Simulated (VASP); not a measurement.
# MnIr (P4/mmm) in VASP: notebook

MnIr is run at these levels: PBEsol; tasks: single point.

Program: VASP 6.6.1. These are calculated values, not measurements. Logs are shortened: lines on timing, memory, paths and dates and some standing lists are left out, and cuts for length are marked.

### 1 The cell of the first run

Symmetry: P4/mmm, No. 123, tetragonal system. The conventional cell has a = 2.443 Å, b = 2.443 Å, c = 3.265 Å, α = 90.00°, β = 90.00°, γ = 90.00°. Within 3.1 Å of Mn (site symmetry 4/mmm) lie 8 Ir at 2.38 Å and 4 Mn at 2.44 Å. Ir (site symmetry 4/mmm) has 8 Mn at 2.38 Å and 4 Ir at 2.44 Å within 3.1 Å.

### 2 Single point, PBEsol (volume scaled by 0.72)

Input file INCAR:

```
SYSTEM = MnIr
ALGO = Normal ; EDIFF = 1E-6
ENCUT = 520 ; GGA = PS
ISIF = 2 ; ISMEAR = -1
LASPH = .True. ; LCHARG = .True.
LELF = .True. ; LREAL = .False.
LVHAR = .True. ; LWAVE = .False.
NBANDS = 18 ; NELM = 60
PREC = Accurate ; SIGMA = 0.03
```

Input file KPOINTS:

```
k-points
0
Gamma
  14 14 11
  0 0 0
```

Input file POSCAR:

```
MnIr
1.0
    2.4431692296      0.0000000000      0.0000000000
    0.0000000000      2.4431692296      0.0000000000
    0.0000000000      0.0000000000      3.2651514983
Mn Ir
1 1
Direct
    0.5000000000      0.5000000000      0.5000000000
    0.0000000000      0.0000000000      0.0000000000
```

Potentials or basis: VASP PAW PBE potentials, release 64 (Mn_pv, Ir).

On the command line:

```bash
cat potpaw_PBE.64/Mn_pv/POTCAR potpaw_PBE.64/Ir/POTCAR > POTCAR
mpirun -np 1 vasp_std > vasp.out
```

OUTCAR:

```text
SYSTEM = MnIr
   EDIFF = 1E-6
   ENCUT = 520
   GGA = PS
   ISIF = 2
   ISMEAR = -1
   LASPH = .True.
   LREAL = .False.
   NELM = 60
   PREC = Accurate

 ion  position               nearest neighbor table
   1  0.500  0.500  0.500-   2 2.38   2 2.38   2 2.38   2 2.38   2 2.38   2 2.38   2 2.38   2 2.38

   2  0.000  0.000  0.000-   1 2.38   1 2.38   1 2.38   1 2.38   1 2.38   1 2.38   1 2.38   1 2.38

  LATTYP: Found a simple tetragonal cell.
 ALAT       =     2.4431692296
 C/A-ratio  =     1.3364409877

  Lattice vectors:

 A1 = (   2.4431692296,   0.0000000000,   0.0000000000)
 A2 = (   0.0000000000,   2.4431692296,   0.0000000000)
 A3 = (   0.0000000000,   0.0000000000,   3.2651514983)

Analysis of symmetry for initial positions (statically):
=====================================================================
 Subroutine PRICEL returns:
 Original cell was already a primitive cell.

 Routine SETGRP: Setting up the symmetry group for a
 simple tetragonal supercell.

 Subroutine GETGRP returns: Found 16 space group operations
 (whereof 16 operations were pure point group operations)
 out of a pool of 16 trial point group operations.

The static configuration has the point symmetry D_4h.

Analysis of symmetry for dynamics (positions and initial velocities):
=====================================================================
 Subroutine PRICEL returns:
 Original cell was already a primitive cell.

 Routine SETGRP: Setting up the symmetry group for a
 simple tetragonal supercell.

 Subroutine GETGRP returns: Found 16 space group operations
 (whereof 16 operations were pure point group operations)
 out of a pool of 16 trial point group operations.

The dynamic configuration has the point symmetry D_4h.

 Subroutine INISYM returns: Found 16 space group operations
 (whereof 16 operations are pure point group operations),
 and found     1 'primitive' translations

----------------------------------------------------------------------------------------

                                     Primitive cell

  volume of cell :      19.4899

  direct lattice vectors                    reciprocal lattice vectors
     2.443169230  0.000000000  0.000000000     0.409304435  0.000000000  0.000000000
     0.000000000  2.443169230  0.000000000     0.000000000  0.409304435  0.000000000
     0.000000000  0.000000000  3.265151498     0.000000000  0.000000000  0.306264503

  length of vectors
     2.443169230  2.443169230  3.265151498     0.409304435  0.409304435  0.306264503

  position of ions in fractional coordinates (direct lattice)
     0.500000000  0.500000000  0.500000000
     0.000000000  0.000000000  0.000000000

  ion indices of the primitive-cell ions
   primitive index   ion index
                 1           1
                 2           2

----------------------------------------------------------------------------------------

 KPOINTS: k-points

Automatic generation of k-mesh.
 Grid dimensions read from file:
 generate k-points for:   14   14   11

 Generating k-lattice:

  Cartesian coordinates                     Fractional coordinates (reciprocal lattice)
     0.029236031  0.000000000  0.000000000     0.071428571  0.000000000  0.000000000
     0.000000000  0.029236031  0.000000000     0.000000000  0.071428571  0.000000000
     0.000000000  0.000000000  0.027842228     0.000000000  0.000000000  0.090909091

  Length of vectors
     0.029236031  0.029236031  0.027842228

  Shift w.r.t. Gamma in fractional coordinates (k-lattice)
     0.000000000  0.000000000  0.000000000

 Subroutine IBZKPT returns following result:
 ===========================================

 Found    216 irreducible k-points:

 Following reciprocal coordinates:
            Coordinates               Weight
  0.000000  0.000000  0.000000      1.000000
  0.071429  0.000000  0.000000      4.000000
  0.142857  0.000000  0.000000      4.000000
  0.214286  0.000000  0.000000      4.000000
  0.285714  0.000000  0.000000      4.000000
  0.357143  0.000000  0.000000      4.000000
[... 16 lines left out ...]
  0.285714  0.214286  0.000000      8.000000
  0.357143  0.214286  0.000000      8.000000
 [... further k-points ...]
   k-points           NKPTS =    216   k-points in BZ     NKDIM =    216   number of bands    NBANDS=     18
   number of dos      NEDOS =    301   number of ions     NIONS =      2
   total plane-waves  NPLWV =   7776
   dimension x,y,z NGX =    18 NGY =   18 NGZ =   24
   dimension x,y,z NGXF=    36 NGYF=   36 NGZF=   48
   ions per type =               1   1
   NGX,Y,Z   is equivalent  to a cutoff of  12.25, 12.25, 12.22 a.u.
   NGXF,Y,Z  is equivalent  to a cutoff of  24.50, 24.50, 24.44 a.u.
 SYSTEM =  MnIr
   PREC   = accura    normal or accurate (medium, high low for compatibility)
   ISTART =      0    job   : 0-new  1-cont  2-samecut
   ICHARG =      2    charge: 1-file 2-atom 10-const
   ISPIN  =      1    spin polarized calculation?
   LNONCOLLINEAR =      F non collinear calculations
   LSORBIT =      F    spin-orbit coupling
   LASPH  =      T    aspherical Exc in radial PAW
   ENCUT  =  520.0 eV  38.22 Ry    6.18 a.u.   4.54  4.54  6.07*2*pi/ulx,y,z
   NELM   =     60;   NELMIN=  2; NELMDL= -5     # of ELM steps
   EDIFF  = 0.1E-05   stopping-criterion for ELM
   LREAL  =      F    real-space projection
   EDIFFG = 0.1E-04   stopping-criterion for IOM
   NSW    =      0    number of steps for IOM
   IBRION =     -1    ionic relax: 0-MD 1-quasi-New 2-CG
   NFREE  =      0    steps in history (QN), initial steepest desc. (CG)
   ISIF   =      2    stress and relaxation
   ISYM   =      2    0-nonsym 1-usesym 2-fastsym
   POTIM  = 0.5000    time-step for ionic-motion
   TEBEG  =    0.0;   TEEND  =   0.0 temperature during run
   PSTRESS=    0.0 pullay stress
   NELECT =      22.0000    total number of electrons
   NUPDOWN=      -1.0000    fix difference up-down
   EMIN   =  10.00;   EMAX   =-10.00  energy-range for DOS
   EFERMI =   0.00;   METHOD = LEGACY
   ISMEAR =    -1;   SIGMA  =   0.03  broadening in eV -4-tet -1-fermi 0-gaus
   EFERMI_NEDOS =   21; number of points for ismear=-14 and -15
   IALGO  =     38    algorithm
   IMIX   =      4    mixing-type and parameters
     AMIX     =   0.40;   BMIX     =  1.00
     AMIX_MAG =   1.60;   BMIX_MAG =  1.00
  volume/ion in A,a.u.               =       9.74        65.76
  Fermi-wavevector in a.u.,A,eV,Ry     =   1.704560  3.221151 39.532056  2.905524
  Thomas-Fermi vector in A             =   2.783941
   LORBIT       =      0    0 simple, 1 ext, 2 COOP (PROOUT), +10 PAW based schemes
   GGA     = PS    functional components
   LHFCALC =     F    Hartree Fock is set to
   AEXX    =    0.0000 exact exchange contribution
   IVDW    =     0    specifies the selected vdW correction
   LEPSILON=     F    determine dielectric tensor
   LRPA    =     F    only Hartree local field effects (RPA)
 non-spin polarized calculation
  energy-cutoff  :      520.00
  volume of cell :       19.49
 maximum number of plane-waves:       541
   NGX =  9   NGY =  9   NGZ = 13

 number of electron      22.0000014 magnetization

 Free energy of the ion-electron system (eV)
  ---------------------------------------------------
  ext. energy  EPLUGINS =         0.00000000
  ---------------------------------------------------
  free energy    TOTEN  =       -17.96250314 eV

  energy without entropy =      -17.95554977  energy(sigma->0) =      -17.95902646

 E-fermi :  14.5205     XC(G=0): -15.6458

 val. band max:       14.5199481129   @ k =   0.1429   0.0000   0.1818
 cond. band min:      14.5237038118   @ k =   0.5000   0.0000   0.0909
 fundamental gap:      0.0037556989
 Fermi energy:        14.5205392075

 k-point     1 :       0.0000    0.0000    0.0000
  band No.  band energies     occupation
      1     -33.6464      2.00000
      2     -33.2802      2.00000
      3     -33.2802      2.00000
      4       2.4775      2.00000
      5       5.3682      2.00000
      6       5.4175      2.00000
[... 10 lines left out ...]
     17      29.3495      0.00000
     18      31.9056      0.00000

 k-point     2 :       0.0714    0.0000    0.0000
  band No.  band energies     occupation
      1     -33.6459      2.00000
      2     -33.3069      2.00000
      3     -33.2784      2.00000
      4       2.6802      2.00000
      5       5.4695      2.00000
      6       5.6018      2.00000
[... 10 lines left out ...]
     17      29.8007      0.00000
     18      31.8195      0.00000

 k-point     3 :       0.1429    0.0000    0.0000
  band No.  band energies     occupation
      1     -33.6443      2.00000
      2     -33.3812      2.00000
      3     -33.2733      2.00000
      4       3.2390      2.00000
      5       5.7350      2.00000
      6       6.1832      2.00000
[... 10 lines left out ...]
     17      31.0135      0.00000
     18      31.4920      0.00000

 k-point     4 :       0.2143    0.0000    0.0000
  band No.  band energies     occupation
      1     -33.6420      2.00000
      2     -33.4877      2.00000
      3     -33.2660      2.00000
      4       4.0248      2.00000
      5       6.1652      2.00000
      6       7.1061      2.00000
[... 10 lines left out ...]
     17      30.9293      0.00000
     18      32.7118      0.00000

 k-point     5 :       0.2857    0.0000    0.0000
  band No.  band energies     occupation
      1     -33.6396      2.00000
      2     -33.6046      2.00000
      3     -33.2579      2.00000
      4       4.8781      2.00000
      5       6.7466      2.00000
      6       8.2112      2.00000
[... 10 lines left out ...]
     17      30.2569      0.00000
     18      33.8410      0.00000

 k-point     6 :       0.3571    0.0000    0.0000
  band No.  band energies     occupation
      1     -33.7089      2.00000
      2     -33.6375      2.00000
      3     -33.2505      2.00000
      4       5.6498      2.00000
      5       7.4357      2.00000
      6       8.6817      2.00000
[... 307 lines left out ...]
 k-point    21 :       0.5000    0.1429    0.0000
  band No.  band energies     occupation
      1     -33.7884      2.00000
      2     -33.6226      2.00000
      3     -33.3337      2.00000
      4       7.4024      2.00000
      5       7.8114      2.00000
      6       8.0190      2.00000
[... 10 lines left out ...]
     17      31.3223      0.00000
     18      32.2854      0.00000

 k-point    22 :       0.2143    0.2143    0.0000
  band No.  band energies     occupation
      1     -33.6291      2.00000
      2     -33.4781      2.00000
      3     -33.4512      2.00000
      4       5.4490      2.00000
      5       7.0775      2.00000
      6       8.1453      2.00000
[... 10 lines left out ...]
     17      28.2721      0.00000
     18      30.9734      0.00000

 k-point    23 :       0.2857    0.2143    0.0000
  band No.  band energies     occupation
      1     -33.6217      2.00000
      2     -33.5781      2.00000
      3     -33.4501      2.00000
      4       6.0547      2.00000
      5       7.3015      2.00000
      6       8.3644      2.00000
[... 10 lines left out ...]
     17      28.8308      0.00000
     18      30.8701      0.00000

 k-point    24 :       0.3571    0.2143    0.0000
  band No.  band energies     occupation
      1     -33.6772      2.00000
      2     -33.6150      2.00000
      3     -33.4393      2.00000
      4       6.4930      2.00000
      5       7.3978      2.00000
      6       7.8928      2.00000
[... 10 lines left out ...]
     17      29.3302      0.00000
     18      30.8952      0.00000

 [... further k-points ...]
[... 5 lines left out ...]
  --------------------------------------------------------------------------------------
  -------------------------------------------------------------------------------------
  Total       16.8386106     16.8386106     17.7784612      0.0000000      0.0000000     -0.0000000
  in kB     1384.2240742   1384.2240742   1461.4848346      0.0000000      0.0000000     -0.0000000
  external PRESSURE =    1409.9776610 kB  Pullay stress =       0.0000000 kB

 VOLUME and BASIS-vectors are now :
 -----------------------------------------------------------------------------
  energy-cutoff  :      520.00
  volume of cell :       19.49
      direct lattice vectors                 reciprocal lattice vectors
     2.443169230  0.000000000  0.000000000     0.409304435  0.000000000  0.000000000
     0.000000000  2.443169230  0.000000000     0.000000000  0.409304435  0.000000000
     0.000000000  0.000000000  3.265151498     0.000000000  0.000000000  0.306264503

 POSITION                                       TOTAL-FORCE (eV/Angst)
 -----------------------------------------------------------------------------------
      1.22158      1.22158      1.63258         0.000000      0.000000      0.000000
      0.00000      0.00000      0.00000         0.000000      0.000000      0.000000
 -----------------------------------------------------------------------------------
    total drift:                                0.000000     -0.000000     -0.000000

  FREE ENERGIE OF THE ION-ELECTRON SYSTEM (eV)
  ---------------------------------------------------
  free  energy   TOTEN  =       -17.9625031429 eV

  energy  without entropy=      -17.9555497686  energy(sigma->0) =      -17.95902646
```

Wall time 60 s (1 thread of Intel Xeon Platinum 8488C (Sapphire Rapids), shared host); peak memory 0.19 GiB.

What came out:

| Property | Result |
| --- | --- |
| Free energy | -17.9625 eV |
| Pressure | 141.0 GPa |
| Band gap on the k mesh | zero (band 11 reaches 17.39 eV, above the bottom of band 12 at 13.63 eV) |

Levels at points of the mesh, in eV from the Fermi level:
```csv
k point,band 9,band 10,band 11,band 12,band 13,band 14
"(0.00, 0.00, 0.00)",-2.15,-0.63,0.40,2.16,2.79,2.79
"(0.50, 0.00, 0.00)",-3.07,-2.92,-0.90,-0.89,-0.22,3.58
"(0.50, 0.50, 0.00)",1.89,2.39,2.87,2.87,2.95,2.95
```

Caveat: the PAW data sets were made with another functional, which shifts forces and pressure a little; spin-orbit coupling is left out, which moves the levels of the heavy elements. Spin polarisation is off, so any magnetic state and its effect on volume and gap are missing.

(Continued in part 2 of 4.)
